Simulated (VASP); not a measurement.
# SbPd3 (Fm-3m) in VASP: further runs

The runs below take SbPd3 through single point, relaxation of cell and atoms, with PBEsol.

Program: VASP 6.6.1. These are calculated values, not measurements. Logs are shortened: lines on timing, memory, paths and dates and some standing lists are left out, and cuts for length are marked.

## 1. The cell of the first run

The structure is cubic, space group Fm-3m (No. 225). Conventional cell: a = 6.335 Å, b = 6.335 Å, c = 6.335 Å, α = 90.00°, β = 90.00°, γ = 90.00°. Within 3.6 Å of Sb (site symmetry m-3m) lie 14 Pd at 2.74 to 3.17 Å. Within 3.6 Å of Pd (site symmetry -43m) lie 4 Sb at 2.74 Å and 10 Pd at 2.74 to 3.17 Å. Pd (site symmetry m-3m) has 8 Pd at 2.74 Å and 6 Sb at 3.17 Å within 3.6 Å.

## 2. Single point, PBEsol

File INCAR:

```
PREC = Accurate
ENCUT = 520
EDIFF = 1E-7
ISMEAR = 0
SIGMA = 0.1
LREAL = F
LASPH = T
NELM = 80
ALGO = Fast
ISIF = 2
LWAVE = F
LCHARG = F
GGA = PS
NBANDS = 26
```

File KPOINTS:

```
Automatic mesh
0
Gamma
  12 12 12
```

File POSCAR:

```
SbPd3
1.0
    0.0000000000      3.1673941762      3.1673941762
    3.1673941762      0.0000000000      3.1673941762
    3.1673941762      3.1673941762      0.0000000000
Sb Pd
1 3
Direct
    0.5000000000      0.5000000000      0.5000000000
    0.7500000000      0.7500000000      0.7500000000
    0.2500000000      0.2500000000      0.2500000000
    0.0000000000      0.0000000000      0.0000000000
```

Potentials or basis: VASP PAW PBE potentials, release 64 (Sb, Pd).

On the command line:

```sh
cat potpaw_PBE.64/Sb/POTCAR potpaw_PBE.64/Pd/POTCAR > POTCAR
mpirun -np 1 vasp_std > vasp.out
```

OUTCAR:

```text
PREC = Accurate
   ENCUT = 520
   EDIFF = 1E-7
   ISMEAR = 0
   LREAL = F
   LASPH = T
   NELM = 80
   ISIF = 2
   GGA = PS

 ion  position               nearest neighbor table
   1  0.500  0.500  0.500-   3 2.74   3 2.74   3 2.74   2 2.74   3 2.74   2 2.74   2 2.74   2 2.74
                             4 3.17   4 3.17   4 3.17   4 3.17   4 3.17   4 3.17
   2  0.750  0.750  0.750-   1 2.74   1 2.74   1 2.74   1 2.74   4 2.74   4 2.74   4 2.74   4 2.74
                             3 3.17   3 3.17   3 3.17   3 3.17   3 3.17   3 3.17
   3  0.250  0.250  0.250-   4 2.74   4 2.74   4 2.74   1 2.74   4 2.74   1 2.74   1 2.74   1 2.74
                             2 3.17   2 3.17   2 3.17   2 3.17   2 3.17   2 3.17
   4  0.000  0.000  0.000-   2 2.74   2 2.74   2 2.74   2 2.74   3 2.74   3 2.74   3 2.74   3 2.74
                             1 3.17   1 3.17   1 3.17   1 3.17   1 3.17   1 3.17

  LATTYP: Found a face centered cubic cell.
 ALAT       =     6.3347883524

  Lattice vectors:

 A1 = (   0.0000000000,   3.1673941762,   3.1673941762)
 A2 = (   3.1673941762,   0.0000000000,   3.1673941762)
 A3 = (   3.1673941762,   3.1673941762,   0.0000000000)

Analysis of symmetry for initial positions (statically):
=====================================================================
 Subroutine PRICEL returns:
 Original cell was already a primitive cell.

 Routine SETGRP: Setting up the symmetry group for a
 face centered cubic supercell.

 Subroutine GETGRP returns: Found 48 space group operations
 (whereof 48 operations were pure point group operations)
 out of a pool of 48 trial point group operations.

The static configuration has the point symmetry O_h .

Analysis of symmetry for dynamics (positions and initial velocities):
=====================================================================
 Subroutine PRICEL returns:
 Original cell was already a primitive cell.

 Routine SETGRP: Setting up the symmetry group for a
 face centered cubic supercell.

 Subroutine GETGRP returns: Found 48 space group operations
 (whereof 48 operations were pure point group operations)
 out of a pool of 48 trial point group operations.

The dynamic configuration has the point symmetry O_h .

 Subroutine INISYM returns: Found 48 space group operations
 (whereof 48 operations are pure point group operations),
 and found     1 'primitive' translations

----------------------------------------------------------------------------------------

                                     Primitive cell

  volume of cell :      63.5530

  direct lattice vectors                    reciprocal lattice vectors
     0.000000000  3.167394176  3.167394176    -0.157858470  0.157858470  0.157858470
     3.167394176  0.000000000  3.167394176     0.157858470 -0.157858470  0.157858470
     3.167394176  3.167394176  0.000000000     0.157858470  0.157858470 -0.157858470

  length of vectors
     4.479371801  4.479371801  4.479371801     0.273418891  0.273418891  0.273418891

  position of ions in fractional coordinates (direct lattice)
     0.500000000  0.500000000  0.500000000
     0.750000000  0.750000000  0.750000000
     0.250000000  0.250000000  0.250000000
     0.000000000  0.000000000  0.000000000

  ion indices of the primitive-cell ions
   primitive index   ion index
                 1           1
                 2           2
                 3           3
                 4           4

----------------------------------------------------------------------------------------

 KPOINTS: Automatic mesh

Automatic generation of k-mesh.
 Grid dimensions read from file:
 generate k-points for:   12   12   12

 Generating k-lattice:

  Cartesian coordinates                     Fractional coordinates (reciprocal lattice)
    -0.013154873  0.013154873  0.013154873     0.083333333  0.000000000  0.000000000
     0.013154873 -0.013154873  0.013154873     0.000000000  0.083333333  0.000000000
     0.013154873  0.013154873 -0.013154873     0.000000000  0.000000000  0.083333333

  Length of vectors
     0.022784908  0.022784908  0.022784908

  Shift w.r.t. Gamma in fractional coordinates (k-lattice)
     0.000000000  0.000000000  0.000000000

 Subroutine IBZKPT returns following result:
 ===========================================

 Found     72 irreducible k-points:

 Following reciprocal coordinates:
            Coordinates               Weight
  0.000000  0.000000  0.000000      1.000000
  0.083333  0.000000  0.000000      8.000000
  0.166667  0.000000  0.000000      8.000000
  0.250000  0.000000  0.000000      8.000000
  0.333333  0.000000  0.000000      8.000000
  0.416667  0.000000  0.000000      8.000000
[... 16 lines left out ...]
  0.500000  0.166667  0.000000     24.000000
 -0.416667  0.166667  0.000000     24.000000
 [... further k-points ...]
   k-points           NKPTS =     72   k-points in BZ     NKDIM =     72   number of bands    NBANDS=     26
   number of dos      NEDOS =    301   number of ions     NIONS =      4
   total plane-waves  NPLWV =  46656
   dimension x,y,z NGX =    36 NGY =   36 NGZ =   36
   dimension x,y,z NGXF=    72 NGYF=   72 NGZF=   72
   ions per type =               1   3
   NGX,Y,Z   is equivalent  to a cutoff of  13.36, 13.36, 13.36 a.u.
   NGXF,Y,Z  is equivalent  to a cutoff of  26.72, 26.72, 26.72 a.u.
 SYSTEM =  unknown system
   PREC   = accura    normal or accurate (medium, high low for compatibility)
   ISTART =      0    job   : 0-new  1-cont  2-samecut
   ICHARG =      2    charge: 1-file 2-atom 10-const
   ISPIN  =      1    spin polarized calculation?
   LNONCOLLINEAR =      F non collinear calculations
   LSORBIT =      F    spin-orbit coupling
   LASPH  =      T    aspherical Exc in radial PAW
   ENCUT  =  520.0 eV  38.22 Ry    6.18 a.u.   8.33  8.33  8.33*2*pi/ulx,y,z
   NELM   =     80;   NELMIN=  2; NELMDL= -5     # of ELM steps
   EDIFF  = 0.1E-06   stopping-criterion for ELM
   LREAL  =      F    real-space projection
   EDIFFG = 0.1E-05   stopping-criterion for IOM
   NSW    =      0    number of steps for IOM
   IBRION =     -1    ionic relax: 0-MD 1-quasi-New 2-CG
   NFREE  =      0    steps in history (QN), initial steepest desc. (CG)
   ISIF   =      2    stress and relaxation
   ISYM   =      2    0-nonsym 1-usesym 2-fastsym
   POTIM  = 0.5000    time-step for ionic-motion
   TEBEG  =    0.0;   TEEND  =   0.0 temperature during run
   PSTRESS=    0.0 pullay stress
   NELECT =      35.0000    total number of electrons
   NUPDOWN=      -1.0000    fix difference up-down
   EMIN   =  10.00;   EMAX   =-10.00  energy-range for DOS
   EFERMI =   0.00;   METHOD = LEGACY
   ISMEAR =     0;   SIGMA  =   0.10  broadening in eV -4-tet -1-fermi 0-gaus
   EFERMI_NEDOS =   21; number of points for ismear=-14 and -15
   IALGO  =     68    algorithm
   IMIX   =      4    mixing-type and parameters
     AMIX     =   0.40;   BMIX     =  1.00
     AMIX_MAG =   1.60;   BMIX_MAG =  1.00
  volume/ion in A,a.u.               =      15.89       107.22
  Fermi-wavevector in a.u.,A,eV,Ry     =   1.341896  2.535815 24.499791  1.800684
  Thomas-Fermi vector in A             =   2.470093
   LORBIT       =      0    0 simple, 1 ext, 2 COOP (PROOUT), +10 PAW based schemes
   GGA     = PS    functional components
   LHFCALC =     F    Hartree Fock is set to
   AEXX    =    0.0000 exact exchange contribution
   IVDW    =     0    specifies the selected vdW correction
   LEPSILON=     F    determine dielectric tensor
   LRPA    =     F    only Hartree local field effects (RPA)
 non-spin polarized calculation
 RMM-DIIS sequential band-by-band and
 Gauss-broadening in eV      SIGMA  =   0.10
  energy-cutoff  :      520.00
  volume of cell :       63.55
 maximum number of plane-waves:      1735
 NGX is ok and might be reduce to    36
   NGX = 17   NGY = 17   NGZ = 17

 number of electron      35.0000005 magnetization

 Free energy of the ion-electron system (eV)
  ---------------------------------------------------
  ext. energy  EPLUGINS =         0.00000000
  ---------------------------------------------------
  free energy    TOTEN  =       -24.00318645 eV

  energy without entropy =      -23.99293935  energy(sigma->0) =      -23.99806290

 E-fermi :  11.0615     XC(G=0): -12.8913

 val. band max:       11.0504320810   @ k =   0.5000   0.3333   0.1667
 cond. band min:      11.0866320502   @ k =   0.0000   0.0000   0.0000
 fundamental gap:      0.0361999693
 Fermi energy:        11.0615210882

 k-point     1 :       0.0000    0.0000    0.0000
  band No.  band energies     occupation
      1      -0.8193      2.00000
      2       5.6158      2.00000
      3       5.6158      2.00000
      4       5.6158      2.00000
      5       6.0938      2.00000
      6       6.0938      2.00000
[... 18 lines left out ...]
     25      18.5243      0.00000
     26      18.5243      0.00000

 k-point     2 :       0.0833    0.0000    0.0000
  band No.  band energies     occupation
      1      -0.7551      2.00000
      2       5.5303      2.00000
      3       5.5782      2.00000
      4       5.5782      2.00000
      5       6.1970      2.00000
      6       6.1970      2.00000
[... 18 lines left out ...]
     25      18.5995      0.00000
     26      18.5995      0.00000

 k-point     3 :       0.1667    0.0000    0.0000
  band No.  band energies     occupation
      1      -0.5709      2.00000
      2       5.3242      2.00000
      3       5.5326      2.00000
      4       5.5326      2.00000
      5       6.4254      2.00000
      6       6.4254      2.00000
[... 18 lines left out ...]
     25      18.8578      0.00000
     26      18.8578      0.00000

 k-point     4 :       0.2500    0.0000    0.0000
  band No.  band energies     occupation
      1      -0.2948      2.00000
      2       5.0614      2.00000
      3       5.5310      2.00000
      4       5.5310      2.00000
      5       6.6792      2.00000
      6       6.6792      2.00000
[... 18 lines left out ...]
     25      19.3360      0.00000
     26      19.3360      0.00000

 k-point     5 :       0.3333    0.0000    0.0000
  band No.  band energies     occupation
      1       0.0201      2.00000
      2       4.7585      2.00000
      3       5.5709      2.00000
      4       5.5709      2.00000
      5       6.8707      2.00000
      6       6.8707      2.00000
[... 18 lines left out ...]
     25      20.0158      0.00000
     26      20.0158      0.00000

 k-point     6 :       0.4167    0.0000    0.0000
  band No.  band energies     occupation
      1       0.2870      2.00000
      2       4.4733      2.00000
      3       5.6226      2.00000
      4       5.6226      2.00000
      5       6.9146      2.00000
      6       6.9495      2.00000
[... 427 lines left out ...]
 k-point    21 :       0.3333    0.1667    0.0000
  band No.  band energies     occupation
      1      -0.0316      2.00000
      2       4.5879      2.00000
      3       5.8634      2.00000
      4       5.9271      2.00000
      5       6.6468      2.00000
      6       6.8736      2.00000
[... 18 lines left out ...]
     25      20.3825      0.00000
     26      21.1200      0.00000

 k-point    22 :       0.4167    0.1667    0.0000
  band No.  band energies     occupation
      1       0.2344      2.00000
      2       4.5553      2.00000
      3       5.7061      2.00000
      4       5.9306      2.00000
      5       6.7695      2.00000
      6       6.7946      2.00000
[... 18 lines left out ...]
     25      20.9803      0.00000
     26      21.3826      0.00000

 k-point    23 :       0.5000    0.1667    0.0000
  band No.  band energies     occupation
      1       0.4204      2.00000
      2       4.5623      2.00000
      3       5.5517      2.00000
      4       5.8799      2.00000
      5       6.7434      2.00000
      6       6.8778      2.00000
[... 18 lines left out ...]
     25      21.3926      0.00000
     26      21.4137      0.00000

 k-point    24 :      -0.4167    0.1667    0.0000
  band No.  band energies     occupation
      1       0.4497      2.00000
      2       4.6009      2.00000
      3       5.5593      2.00000
      4       5.7616      2.00000
      5       6.7064      2.00000
      6       6.9408      2.00000
[... 18 lines left out ...]
     25      20.4941      0.00000
     26      20.6238      0.00000

 [... further k-points ...]

------------------------ aborting loop because EDIFF is reached ----------------------------------------

  FORCE on cell =-STRESS in cart. coord.  units (eV):
  Direction    XX          YY          ZZ          XY          YZ          ZX
  --------------------------------------------------------------------------------------
  -------------------------------------------------------------------------------------
  Total       -0.0548094     -0.0548094     -0.0548094      0.0000000      0.0000000     -0.0000000
  in kB       -1.3817484     -1.3817484     -1.3817484      0.0000000      0.0000000     -0.0000000
  external PRESSURE =      -1.3817484 kB  Pullay stress =       0.0000000 kB

 VOLUME and BASIS-vectors are now :
 -----------------------------------------------------------------------------
  energy-cutoff  :      520.00
  volume of cell :       63.55
      direct lattice vectors                 reciprocal lattice vectors
     0.000000000  3.167394176  3.167394176    -0.157858470  0.157858470  0.157858470
     3.167394176  0.000000000  3.167394176     0.157858470 -0.157858470  0.157858470
     3.167394176  3.167394176  0.000000000     0.157858470  0.157858470 -0.157858470

 POSITION                                       TOTAL-FORCE (eV/Angst)
 -----------------------------------------------------------------------------------
      3.16739      3.16739      3.16739         0.000000      0.000000      0.000000
      4.75109      4.75109      4.75109         0.000000      0.000000     -0.000000
      1.58370      1.58370      1.58370        -0.000000     -0.000000      0.000000
      0.00000      0.00000      0.00000         0.000000      0.000000      0.000000
 -----------------------------------------------------------------------------------
    total drift:                                0.000000      0.000000      0.000000

  FREE ENERGIE OF THE ION-ELECTRON SYSTEM (eV)
  ---------------------------------------------------
  free  energy   TOTEN  =       -24.0031864460 eV

  energy  without entropy=      -23.9929393470  energy(sigma->0) =      -23.99806290
```

It took 4.5 min on 1 thread of Oxide Virtual Turin-like, shared host; peak memory 0.24 GiB.

Results:

```yaml
Free_energy: -24.0032 eV
Pressure: -0.1 GPa
Band_gap_on_the_k_mesh: zero (an odd number of electrons rules out a gap without spin polarisation)
```

Levels at points of the mesh, in eV from the Fermi level:
```tsv
k point	band 15	band 16	band 17	band 18	band 19	band 20
(0.00, 0.00, 0.00)	-1.31	-1.31	0.03	2.44	2.44	2.44
(0.50, 0.00, 0.00)	-1.40	-1.40	-1.11	1.60	2.54	2.54
(0.50, 0.50, 0.00)	-1.65	-1.50	-1.03	-1.03	-0.97	2.42
```

Caveat: the PAW data sets were made with another functional, which shifts forces and pressure a little; spin-orbit coupling is left out, which moves the levels of the heavy elements.

## 3. Relaxation of cell and atoms, PBEsol

This run uses another cell than the first one, of 16.29 Å³/atom.

File INCAR:

```
PREC = Accurate ; ENCUT = 600
EDIFF = 1E-7 ; ISMEAR = 0
SIGMA = 0.1 ; LREAL = F
LASPH = T ; NELM = 80
ALGO = Fast ; ISIF = 3
LWAVE = F ; LCHARG = F
GGA = PS ; IBRION = 2
NSW = 100 ; EDIFFG = -0.005
```

KPOINTS is that of step 2.

File POSCAR:

```
SbPd3
1.0
    0.0000000000      3.1938781717      3.1938781717
    3.1938781717      0.0000000000      3.1938781717
    3.1938781717      3.1938781717      0.0000000000
Sb Pd
1 3
Direct
    0.5000000000      0.5000000000      0.5000000000
    0.7500000000      0.7500000000      0.7500000000
    0.2500000000      0.2500000000      0.2500000000
    0.0000000000      0.0000000000      0.0000000000
```

Potentials or basis: VASP PAW PBE potentials, release 64 (Sb, Pd).

On the command line:

```sh
cat potpaw_PBE.64/Sb/POTCAR potpaw_PBE.64/Pd/POTCAR > POTCAR
mpirun -np 1 vasp_std > vasp.out
```

Run time: 8.5 min. Hardware: 1 thread of Oxide Virtual Turin-like, shared host; peak memory 0.26 GiB.

Results (log left out):

```yaml
Free_energy: -24.0049 eV
Relaxed_volume: 15.88 Å³/atom
Relaxed_cell: a = 4.478 Å, b = 4.478 Å, c = 4.478 Å, α = 60.00°, β = 60.00°, γ = 60.00°
Space_group_after_relaxing_to_0.1_Å: Fm-3m (No. 225)
Energy_gained_by_relaxing: 5.6 meV/atom
Ionic_steps: 3
Pressure_after_relaxing: 0.0 GPa
Band_gap_on_the_k_mesh: zero (an odd number of electrons rules out a gap without spin polarisation)
```

Step by step:
| step | energy change (eV) | largest force (eV/Å) | pressure (GPa) | volume (Å³) |
| --- | --- | --- | --- | --- |
| 1 | 0.0000 | 0.0000 | -4.20 | 65.16 |
| 2 | 0.0262 | 0.0000 | 7.12 | 61.22 |
| 3 | -0.0225 | 0.0000 | -0.04 | 63.51 |

Final structure:
```yaml
crystal:
  lattice:
    - [0.00000, 3.16672, 3.16672]
    - [3.16672, 0.00000, 3.16672]
    - [3.16672, 3.16672, 0.00000]
  atoms:
    - { symbol: Sb, position: [0.50000, 0.50000, 0.50000] }
    - { symbol: Pd, position: [0.75000, 0.75000, 0.75000] }
    - { symbol: Pd, position: [0.25000, 0.25000, 0.25000] }
    - { symbol: Pd, position: [0.00000, 0.00000, 0.00000] }
```

Levels at points of the mesh, in eV from the Fermi level:
```
           k point  band 13  band 14  band 15  band 16  band 17  band 18  band 19  band 20  band 21
(0.00, 0.00, 0.00)    -1.45    -1.45    -1.31    -1.31     0.03     2.44     2.44     2.44     5.43
(0.50, 0.00, 0.00)    -1.55    -1.55    -1.40    -1.40    -1.11     1.61     2.55     2.55     4.34
(0.50, 0.50, 0.00)    -2.17    -1.69    -1.65    -1.50    -1.03    -1.03    -0.97     2.42     4.12
```

Caveat: the PAW data sets were made with another functional, which shifts forces and pressure a little; spin-orbit coupling is left out, which moves the levels of the heavy elements.

The gap in the log of VASP goes by the Fermi energy; the results here count the filled bands.